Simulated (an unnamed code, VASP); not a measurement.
# AlP in two plane-wave programs

One calculation is typed for both programs; each brings its own data sets. How far apart do they land? The cell is taken from a series of runs on this material, whose earlier steps may have relaxed, scaled, displaced or heated it; both programs get it as it stands.

Main program and level: unnamed code; plane waves, with VASP 6.6.1 beside it; HSE06.

**1. The starting structure**

Symmetry: F-43m, No. 216, cubic system. Conventional cell: a = 5.508 Å, b = 5.508 Å, c = 5.508 Å, α = 90.00°, β = 90.00°, γ = 90.00°. Al has 4 P at 2.38 Å nearest. Nearest to P lie 4 Al at 2.38 Å. Farther neighbours are not listed.

Coordinates:

```
Al P
1.0
     0.00000    2.75383    2.75383
     2.75383    0.00000    2.75383
     2.75383    2.75383    0.00000
Al P
1 1
Direct
  0.00000 0.00000 0.00000
  0.75000 0.75000 0.75000
```

**2. VASP: single point, HSE06**

A single point takes one fixed geometry, so differences don't come from the geometry; what else differs is listed under the comparison.

Lines of VASP's logs that name or quote its potential files are left out.

The run reads the wave functions of an earlier VASP run, which isn't shown here.

The input, INCAR:

```
SYSTEM = AlP
PREC = Accurate
ENCUT = 400
EDIFF = 1E-06
NELM = 100
ISMEAR = 0
SIGMA = 0.01
LREAL = .FALSE.
ALGO = Normal
LHFCALC = .TRUE.
AEXX = 0.25
GGA = PE
HFSCREEN = 0.208
LASPH = .TRUE.
NBANDS = 10
PRECFOCK = Fast
LORBIT = 11
LWAVE = .FALSE.
LCHARG = .FALSE.
KPAR = 4
ISIF = 2
```

The input, POSCAR:

```
AlP
1.0
    0.0000000000      2.7538345361      2.7538345361
    2.7538345361      0.0000000000      2.7538345361
    2.7538345361      2.7538345361      0.0000000000
Al P
1 1
Direct
    0.0000000000      0.0000000000      0.0000000000
    0.7500000000      0.7500000000      0.7500000000
```

The input, KPOINTS:

```
Automatic mesh
0
Gamma
4 4 4
0 0 0
```

Potentials, in the order of the species: Al and P (PBE family, release 64).

On the command line:

```bash
$ mpirun -np 4 vasp_std
```

Numbers of over 12 decimals in the logs are rounded to 6 here.

Log:

```text
[banner, memory and clock lines left out]
running    4 mpi-ranks, on    1 nodes
 distrk:  each k-point on    1 cores,    4 groups
 distr:  one band on    1 cores,    1 groups

 POSCAR found type information on POSCAR AlP
 POSCAR found :  2 types and       2 ions
 LDA part: xc-table for (Slater+PW92), standard interpolation
 found WAVECAR, reading the header
 POSCAR, INCAR and KPOINTS ok, starting setup
 FFT: planning ... GRIDC
 FFT: planning ... GRID_SOFT
 FFT: planning ... GRID
 reading WAVECAR
 the WAVECAR file was read successfully
 initial charge from wavefunction
 entering main loop
       N       E                     dE             d eps       ncg     rms          rms(c)
DAV:   1    -0.119150276293E+02   -0.11915E+02   -0.51758E-01   200   0.372E+00    0.865E+00
DAV:   2    -0.119175657084E+02   -0.25381E-02   -0.68964E-03   198   0.568E-01    0.562E+00
DAV:   3    -0.119170152162E+02    0.55049E-03   -0.25355E-04   200   0.105E-01    0.341E+00
DAV:   4    -0.119168019451E+02    0.21327E-03   -0.50455E-05   192   0.428E-02    0.199E+00
DAV:   5    -0.119167279866E+02    0.73959E-04   -0.18476E-05   192   0.248E-02    0.115E+00
DAV:   6    -0.119167020402E+02    0.25946E-04   -0.64875E-06   202   0.149E-02    0.653E-01
DAV:   7    -0.119166934654E+02    0.85747E-05   -0.20734E-06   180   0.864E-03    0.374E-01
DAV:   8    -0.119166906972E+02    0.27682E-05   -0.59327E-07   100   0.498E-03    0.219E-01
DAV:   9    -0.119166898003E+02    0.89693E-06   -0.38985E-07    94   0.420E-03
   1 F= -.11916690E+02 E0= -.11916690E+02  d E =-.801463E-62
```

Parts of OUTCAR (step 2):

```text
ion  position               nearest neighbor table
   1  0.000  0.000  0.000-   2 2.38   2 2.38   2 2.38   2 2.38
   2  0.750  0.750  0.750-   1 2.38   1 2.38   1 2.38   1 2.38

  LATTYP: Found a face centered cubic cell.
 ALAT       =     5.5076690722

 Subroutine GETGRP returns: Found 24 space group operations
 (whereof 24 operations were pure point group operations)

The static configuration has the point symmetry T_d .

 Found      8 irreducible k-points:

   k-points           NKPTS =      8   k-points in BZ     NKDIM =     64   number of bands    NBANDS=     10

   dimension x,y,z NGX =    28 NGY =   28 NGZ =   28
   dimension x,y,z NGXF=    56 NGYF=   56 NGZF=   56

   ENCUT  =  400.0 eV  29.40 Ry    5.42 a.u.   6.35  6.35  6.35*2*pi/ulx,y,z

   NELECT =       8.0000    total number of electrons

 k-points in reciprocal lattice and weights: Automatic mesh
   0.00000000  0.00000000  0.00000000       0.016
   0.25000000  0.00000000  0.00000000       0.125
   0.50000000  0.00000000  0.00000000       0.062
   0.25000000  0.25000000  0.00000000       0.094
   0.50000000  0.25000000  0.00000000       0.375
  -0.25000000  0.25000000  0.00000000       0.188
   0.50000000  0.50000000  0.00000000       0.047
  -0.25000000  0.50000000  0.25000000       0.094

  exchange ACFDT corr.  =         0.00000000  see jH, gK, PRB 81, 115126

 average (electrostatic) potential at core
       1 -71.4296       2 -79.2348

 E-fermi :   4.0008

 k-point     1 :       0.0000    0.0000    0.0000
  band No.  band energies     occupation
      1      -8.7131      2.00000
      2       3.8847      2.00000
      3       3.8847      2.00000
      4       3.8847      2.00000
      5       7.9010      0.00000
      6       9.3345      0.00000
      7       9.3345      0.00000
      8       9.3345      0.00000
      9      13.8637      0.00000
    ...

 k-point     2 :       0.2500    0.0000    0.0000
  band No.  band energies     occupation
      1      -8.0059      2.00000
      2       0.4852      2.00000
      3       3.4130      2.00000
      4       3.4130      2.00000
      5       7.9857      0.00000
      6       9.9621      0.00000
      7       9.9621      0.00000
      8      11.7344      0.00000
      9      13.2958      0.00000
    ...

 k-point     3 :       0.5000    0.0000    0.0000
  band No.  band energies     occupation
      1      -6.9142      2.00000
      2      -2.0859      2.00000
      3       3.0583      2.00000
      4       3.0583      2.00000
      5       7.4455      0.00000
      6       9.6243      0.00000
      7       9.6243      0.00000
      8      13.1140      0.00000
      9      16.6786      0.00000
    ...

  Total       -0.3699209     -0.3699209     -0.3699209     -0.0000000     -0.0000000      0.0000000
  in kB      -14.1897870    -14.1897870    -14.1897870     -0.0000000     -0.0000000      0.0000000
  external PRESSURE =     -14.1897870 kB  Pullay stress =       0.0000000 kB

  energy-cutoff  :      400.00
  volume of cell :       41.77
      direct lattice vectors                 reciprocal lattice vectors
     0.000000000  2.753834536  2.753834536    -0.181565012  0.181565012  0.181565012
     2.753834536  0.000000000  2.753834536     0.181565012 -0.181565012  0.181565012
     2.753834536  2.753834536  0.000000000     0.181565012  0.181565012 -0.181565012

 POSITION                                       TOTAL-FORCE (eV/Angst)
 -----------------------------------------------------------------------------------
      0.00000      0.00000      0.00000         0.000000      0.000000     -0.000000
      4.13075      4.13075      4.13075        -0.000000     -0.000000      0.000000
 -----------------------------------------------------------------------------------
    total drift:                               -0.000002      0.000001     -0.000000

  FREE ENERGIE OF THE ION-ELECTRON SYSTEM (eV)
  ---------------------------------------------------
  free  energy   TOTEN  =       -11.9166898003 eV

  energy  without entropy=      -11.9166898003  energy(sigma->0) =      -11.91668980

 total charge
# of ion       s       p       d       tot
------------------------------------------
    1        0.442   0.392   0.000   0.835
    2        0.999   1.609   0.000   2.609
--------------------------------------------------
tot          1.442   2.002   0.000   3.443

[... 3 further parts left out ...]
```

The gap is read on the k-mesh alone, so it is an upper bound where the band edges lie off the mesh. The k-mesh is coarse for exact exchange; levels may shift by about 0.1 eV on a finer one. The PAW data sets were made with PBE, which is usual practice but a small mismatch for other functionals.

**3. The unnamed code: single point, HSE06**

The unnamed code runs on its PAW soft_1 files.

The same cell, functional and mesh now go to the unnamed code, which takes its cutoff from its data sets.

The input, input.yaml:

```yaml
crystal:
  lattice:
    - [0.0, 2.7538345361, 2.7538345361]
    - [2.7538345361, 0.0, 2.7538345361]
    - [2.7538345361, 2.7538345361, 0.0]
  atoms:
    - { symbol: Al, position: [0.0, 0.0, 0.0] }
    - { symbol: P, position: [0.75, 0.75, 0.75] }
kpoints:
  mp_grid: { grid: [4, 4, 4] }
  band_path:
    path:
      - [0.0, 0.0, 0.0]
      - [-0.5, -0.5, 0.0]
      - [-0.375, -0.375, 0.25]
      - [-0.375, 0.0, 0.375]
      - [0.0, 0.0, 0.5]
      - [-0.5, -0.25, 0.25]
    npoints: 1
hamiltonian:
  xc: hse06
  pseudopotentials: { kind: paw, paw: { folder: soft_1 } }
scf:
  occupations: { method: fixed }
  n_extra_bands: 4
output:
  eigenvalues: true
```

On the command line:

```bash
$ dft run input.yaml --threads 3 --pin off --max-ram 92160MiB --backend cuda --events-out ev --progress --plain --runs-dir out --devices 1 --max-vram 13GiB
```

Log:

```text
scf.n_extra_bands = 4 over 4 filled bands (N_el = 8.0): the run solves 8 bands
GPUs: using 1 of 1 available (devices: 1).
Engine: dft, x86_64-unknown-linux-gnu
Pseudopotentials: kind: paw
Pseudopotential: Al, paw, valence charge 3, recommended cutoff 420 eV (normal), soft_1/Al.paw
Pseudopotential: P, paw, valence charge 5, recommended cutoff 420 eV (normal), soft_1/P.paw
Functional definition: HSE06
  parameter a = 0.25
  parameter omega = 0.11/bohr
  exchange = pbe_x - a*pbe_x_sr(omega) + a*exact_x_sr(omega)
  correlation = pbe_c
davidson cushion auto → on  (no smearing: the cushion is to keep the highest requested band from converging to the state above it; pin scf.eigensolver.cushion to override)
device memory: the entry about to start is reckoned to put 0.7 GiB on a device that reports 45.9 GiB free (of which the cap on the GPU budget leaves the run 13.0 GiB)
GPU FFT provider: cuFFT
GPU libraries: cuBLAS 13.8.2, cuFFT 12.4.0, cuSOLVER 12.3.4
Crystal: 2 atoms, lattice volume = 41.768 Å³
Basis set: ecut = 420 eV, 869 PW (Γ)
Bands: 8, of which v1, the nominal top of the filled ones, is band 4 counted from 1 (3 counted from 0)
Symmetry: 24 space group operations
Space group: F-43m (ITA 216), of the structure as read, at distance tolerance 3.5e-5 Å
k-points: 8 of 64 (time reversal used)
Non-local potential: Al, projectors of the file, l = 0: 2, l = 1: 2, l = 2: 1
Non-local potential: P, projectors of the file, l = 0: 2, l = 1: 2, l = 2: 1
PAW form: soft (Blöchl's): semilocal exchange-correlation on the pseudo side does not see the compensation charge
PAW frozen core: Al, regenerated for the run's functional, and the local potential with it (the file was generated under x = pbe(κ = 0.804, μ = 0.219515), c = pbe(β = 0.066725))
PAW frozen core: P, regenerated for the run's functional, and the local potential with it (the file was generated under x = pbe(κ = 0.804, μ = 0.219515), c = pbe(β = 0.066725))
PAW one-centre angular grid: Al, 110 points (default); XC on 64 Gauss nodes
PAW one-centre angular grid: P, 110 points (default); XC on 64 Gauss nodes
Initial density: superposition of atomic densities (chi_scale 0.1, normalization cell, long waves kept (reshape's long-wave potential 0.00 eV rms))
Initial wavefunctions: pseudopotential atomic-orbital guess
GPU buffer pool allocated for 19683 grid points (all kernels)
GPU transforms: local potential and band sums: pruned to the plane-wave sphere, on 25×25×25
Functional: x = pbe(κ = 0.804, μ = 0.219515), c = pbe(β = 0.066725), warm-up for x = pbe(κ = 0.804, μ = 0.219515) + 0.25 (exact − pbe) at short range (hse, ω = 0.207870 Å⁻¹), c = pbe(β = 0.066725); HSE06 as pw.x's `hse` composes it (authors' and Libxc's form: `xc: wpbeh`)
SCF iter   1: F=—  HF=-1294.626384 eV  |F-HF|=—  |Δ(HF+E_count)|=         —  Δρ=4.47e-2  dr2=1.11e0  ethr=1.00e-1  ⟨swp⟩=4.5  Hψ=260  notcnv=0
preconditioner: auto → none  [insulator: Δε(μ)=2.180 eV  Ē_g=10.058 eV  n_scr=8 (ndim 8)  ℏωp=16.3 eV  f_vac=0.000]
iter 2 solved again at ethr=1.34e-3 eV; its pass at ethr=1.38e-2 eV (dr2=1.08e-1 eV) is discarded
SCF iter   2: F=—  HF=-1294.359706 eV  |F-HF|=—  |Δ(HF+E_count)|=   2.67e-1  Δρ=1.89e-2  dr2=1.06e-1  ethr=1.34e-3  ⟨swp⟩=3.4  Hψ=342  notcnv=0  defer=4
SCF iter   3: F=—  HF=-1294.346919 eV  |F-HF|=—  |Δ(HF+E_count)|=   1.28e-2  Δρ=6.25e-3  dr2=1.27e-2  ethr=1.33e-3  ⟨swp⟩=2.0  Hψ=160  notcnv=0
SCF iter   4: F=-1294.346356 eV  HF=-1294.346327 eV  |F-HF|=2.82e-5  |Δ(HF+E_count)|=   5.92e-4  Δρ=4.49e-4  dr2=7.45e-5  ethr=1.58e-4  ⟨swp⟩=2.0  Hψ=160  notcnv=0
SCF 1 stopped early in 4 iterations: F = -1294.346356 eV  dr2 = 7.45e-5
  greatest PAW one-centre occupation: 0.769 electrons in one spin orbital (limit 2), on the P atom at site 1 (counted from 0), in its partial waves of l = 0
device memory: the entry about to start is reckoned to put 1.0 GiB on a device that reports 45.9 GiB free (of which the cap on the GPU budget leaves the run 13.0 GiB)
GPU FFT provider: cuFFT
GPU libraries: cuBLAS 13.8.2, cuFFT 12.4.0, cuSOLVER 12.3.4
Initial density: handed on by an earlier stage of this run
Initial wavefunctions: those handed on with the density
GPU buffer pool allocated for 19683 grid points (all kernels)
GPU transforms: local potential and band sums: pruned to the plane-wave sphere, on 25×25×25
Functional: x = pbe(κ = 0.804, μ = 0.219515) + 0.25 (exact − pbe) at short range (hse, ω = 0.207870 Å⁻¹), c = pbe(β = 0.066725); HSE06 as pw.x's `hse` composes it (authors' and Libxc's form: `xc: wpbeh`)
Exchange kernel: α = 0.2500, screened, ω = 0.2079 Å⁻¹, Wigner–Seitz truncation, v(0) = 1022.8427 eV·Å³, q-mesh 4×4×4, nearest image of the exchange supercell L = 15.58 Å, pair-density grid 15×15×15, without the augmentation charges, whose exchange is taken in its separable form by FFT convolution over the k-point mesh (sized by the pseudopotential files, 24×24×24 at the most), smooth part of the exact exchange by density-matrix convolution in up to 717.1 MiB of GPU memory as planned if the GPU has room (build and FFT work areas not counted)
Frozen-core exchange: fock
SCF iter   1: F=—  HF=-1295.364949 eV  |F-HF|=—  |Δ(HF+E_count)|=         —  Δρ=2.82e-3  dr2=3.19e-3  ethr=9.31e-6  ⟨swp⟩=6.2  Hψ=340  notcnv=0
preconditioner: auto → none  [insulator: Δε(μ)=2.287 eV  Ē_g=11.217 eV  n_scr=8 (ndim 8)  ℏωp=16.3 eV  f_vac=0.000]
SCF iter   2: F=—  HF=-1295.363674 eV  |F-HF|=—  |Δ(HF+E_count)|=   1.28e-3  Δρ=8.02e-4  dr2=4.86e-4  ethr=9.31e-6  ⟨swp⟩=3.0  Hψ=188  notcnv=0
SCF iter   3: F=—  HF=-1295.365552 eV  |F-HF|=—  |Δ(HF+E_count)|=   1.88e-3  Δρ=3.50e-4  dr2=3.95e-5  ethr=3.51e-6  ⟨swp⟩=3.2  Hψ=216  notcnv=0
SCF iter   4: F=—  HF=-1295.365541 eV  |F-HF|=—  |Δ(HF+E_count)|=   1.08e-5  Δρ=2.64e-5  dr2=5.07e-6  ethr=4.10e-7  ⟨swp⟩=2.1  Hψ=161  notcnv=0
SCF iter   5: F=-1295.365579 eV  HF=-1295.365580 eV  |F-HF|=9.96e-7  |Δ(HF+E_count)|=   3.88e-5  Δρ=7.27e-5  dr2=2.07e-6  ethr=2.13e-9  ⟨swp⟩=5.0  Hψ=300  notcnv=0
SCF 2 stopped early in 5 iterations: F = -1295.365579 eV  dr2 = 2.07e-6
  greatest PAW one-centre occupation: 0.763 electrons in one spin orbital (limit 2), on the P atom at site 1 (counted from 0), in its partial waves of l = 0
hybrid outer 1: dexx = +2.299e-3 eV, tail = 5.15e-6 eV
GPU FFT provider: cuFFT
GPU libraries: cuBLAS 13.8.2, cuFFT 12.4.0, cuSOLVER 12.3.4
GPU buffer pool allocated for 19683 grid points (all kernels)
GPU transforms: local potential and band sums: pruned to the plane-wave sphere, on 25×25×25
Exchange kernel: α = 0.2500, screened, ω = 0.2079 Å⁻¹, Wigner–Seitz truncation, v(0) = 1022.8427 eV·Å³, q-mesh 4×4×4, nearest image of the exchange supercell L = 15.58 Å, pair-density grid 15×15×15, without the augmentation charges, whose exchange is taken in its separable form by FFT convolution over the k-point mesh (sized by the pseudopotential files, 24×24×24 at the most), smooth part of the exact exchange by density-matrix convolution in up to 717.1 MiB of GPU memory as planned if the GPU has room (build and FFT work areas not counted)
Frozen-core exchange: fock
SCF iter   1: F=—  HF=-1295.365558 eV  |F-HF|=—  |Δ(HF+E_count)|=         —  Δρ=1.18e-5  dr2=5.29e-8  ethr=3.22e-7  ⟨swp⟩=2.0  Hψ=160  notcnv=0
preconditioner: auto → none  [insulator: Δε(μ)=2.322 eV  Ē_g=11.226 eV  n_scr=8 (ndim 8)  ℏωp=16.3 eV  f_vac=0.000]
iter 2 solved again at ethr=1.71e-11 eV; its pass at ethr=6.47e-10 eV (dr2=1.37e-9 eV) is discarded
SCF iter   2: F=-1295.365558 eV  HF=-1295.365558 eV  |F-HF|=8.04e-10  |Δ(HF+E_count)|=   1.45e-8  Δρ=3.42e-6  dr2=3.06e-9  ethr=1.71e-11  ⟨swp⟩=2.9  Hψ=405  notcnv=0
SCF 3 converged in 2 iterations: F = -1295.365558 eV  dr2 = 3.06e-9
hybrid outer 2: dexx = +1.068e-8 eV, tail = 6.36e-9 eV, Δε = 8.19e-4 eV (about 7.86e-5 eV left of the loop's levels)
device memory: the entry about to start is reckoned to put 0.3 GiB on a device that reports 44.3 GiB free (of which the cap on the GPU budget leaves the run 13.0 GiB)
NSCF: frozen V_eff on 6 k-points
hybrid SCF converged: 2 outer / 7 inner (+4 warm-up), last move |dexx| = 1.07e-8 eV, tail = 6.36e-9 eV
Stability not checked: this state was not tested for a lower state beside it, because the functional holds exact exchange (a hybrid, or Hartree-Fock), whose exchange loop this test does not read (fock_operator; see scf.lower_state_search)
Free energy (F): -1295.365558 eV
Frozen-core exchange: fock
Harris-Foulkes:  -1295.365558 eV  (|F-HF|=8.04e-10)
Internal energy: -1295.365558 eV  (E = F + TS)
E sigma→0 (E₀):  -1295.365558 eV
Fermi energy:    4.328916 eV
--- Per-component energies (eV) ---
  E_band       = -3.799311
  E_kinetic    = 92.078629
  E_local      = -80.196378  (includes V_loc(G=0)·N_el)
  E_nonlocal   = 41.382093
  E_hartree    = 25.889542
  E_xc         = -90.177408
  E_vxc        = -73.837724  (∫ρ·V_xc dr)
  E_exx        = -11.829086  (= α·E_x^exact, valence–valence)
  E_paw        = -1037.163989  (= ΣΔE_a)
  E_vpaw       = -11.346903  (= ΣTr[D̂ρ^β])
  E_aug_tail   = -0.000002  (compensation charges beyond the density's cutoff)
  E_ewald      = -235.228459
  E_core_change = -0.120500  (= ΣΔE_core)
  E_smearing   = -0.000000  (= −TS)
  E_closure    = 0.000000  (closes the sum)
  Σ components = -1295.365558   (vs F -1295.365558, Δ=0.00e0)
--- Band table (eV; the first three rows and the last of 8) ---
  k-point 0: bands = ["-8.2442", "4.3289", "4.3289", "4.3289", "8.3683", "9.7956", "9.7956", "9.7956"]
  k-point 1: bands = ["-7.5391", "0.9425", "3.8615", "3.8615", "8.4504", "10.4129", "10.4129", "12.1871"]
  k-point 2: bands = ["-6.4509", "-1.6220", "3.5092", "3.5092", "7.9095", "10.0663", "10.0663", "13.5499"]
  k-point 7: bands = ["-5.6920", "-0.9917", "0.9822", "1.3882", "9.4706", "11.2431", "11.3894", "11.6741"]
```

Elapsed: 9.1 s, on 1 × NVIDIA H100 80GB HBM3 (shared by up to 6 runs) with 3 threads of AMD EPYC 7R13 (Zen 3), shared host; peak memory 0.98 GiB.

The column dr2 measures how far the density is from self-consistency, as an energy; F and HF (Harris–Foulkes) agree once it is small.

**4. Differences**

Known differences besides the potentials themselves: exact exchange at q = 0 is treated differently, which shows on coarse meshes; VASP keeps PBE cores, the unnamed code makes them for the functional; fixed occupations in the unnamed code, narrow Gaussian smearing in VASP; the cutoff is 420 eV in the unnamed code and 400 eV in VASP; VASP takes a coarser grid for exact exchange (PRECFOCK = Fast). Total energies have different zeros and are not compared.

Compared:

```
              quantity  unnamed  VASP  difference
gap on the k mesh (eV)   2.322  2.324      -0.002
```

A gap on the mesh is an upper bound, since the band edges may lie between its points.

**5. Summary of results**

```json
{
 "difference in gap on the k mesh (single point, HSE06)": "-0.0020 eV"
}
```

In words: The difference in gap on the k mesh is -0.0020 eV (single point, HSE06), within the 0.08 eV picked in this series as the mark of a large difference. Such differences can come from data sets, numerical settings and the points named under the comparisons, not from the functional's error against experiment.

[Lines on the potential files, build, host, timing and source positions are cut from VASP's logs without a mark.]

[Logs are printed without paths, hosts, clocks, repeated set-up lines and the standing remarks that a program may print on its own settings, such as how far it seeks lower states.]

[Hosts, paths, dates, database ids (printed as entryN), source tags and the programs' standing remarks are cut or masked in the printed files.]

[VASP runs that did not converge can be left out without a line of their own.]
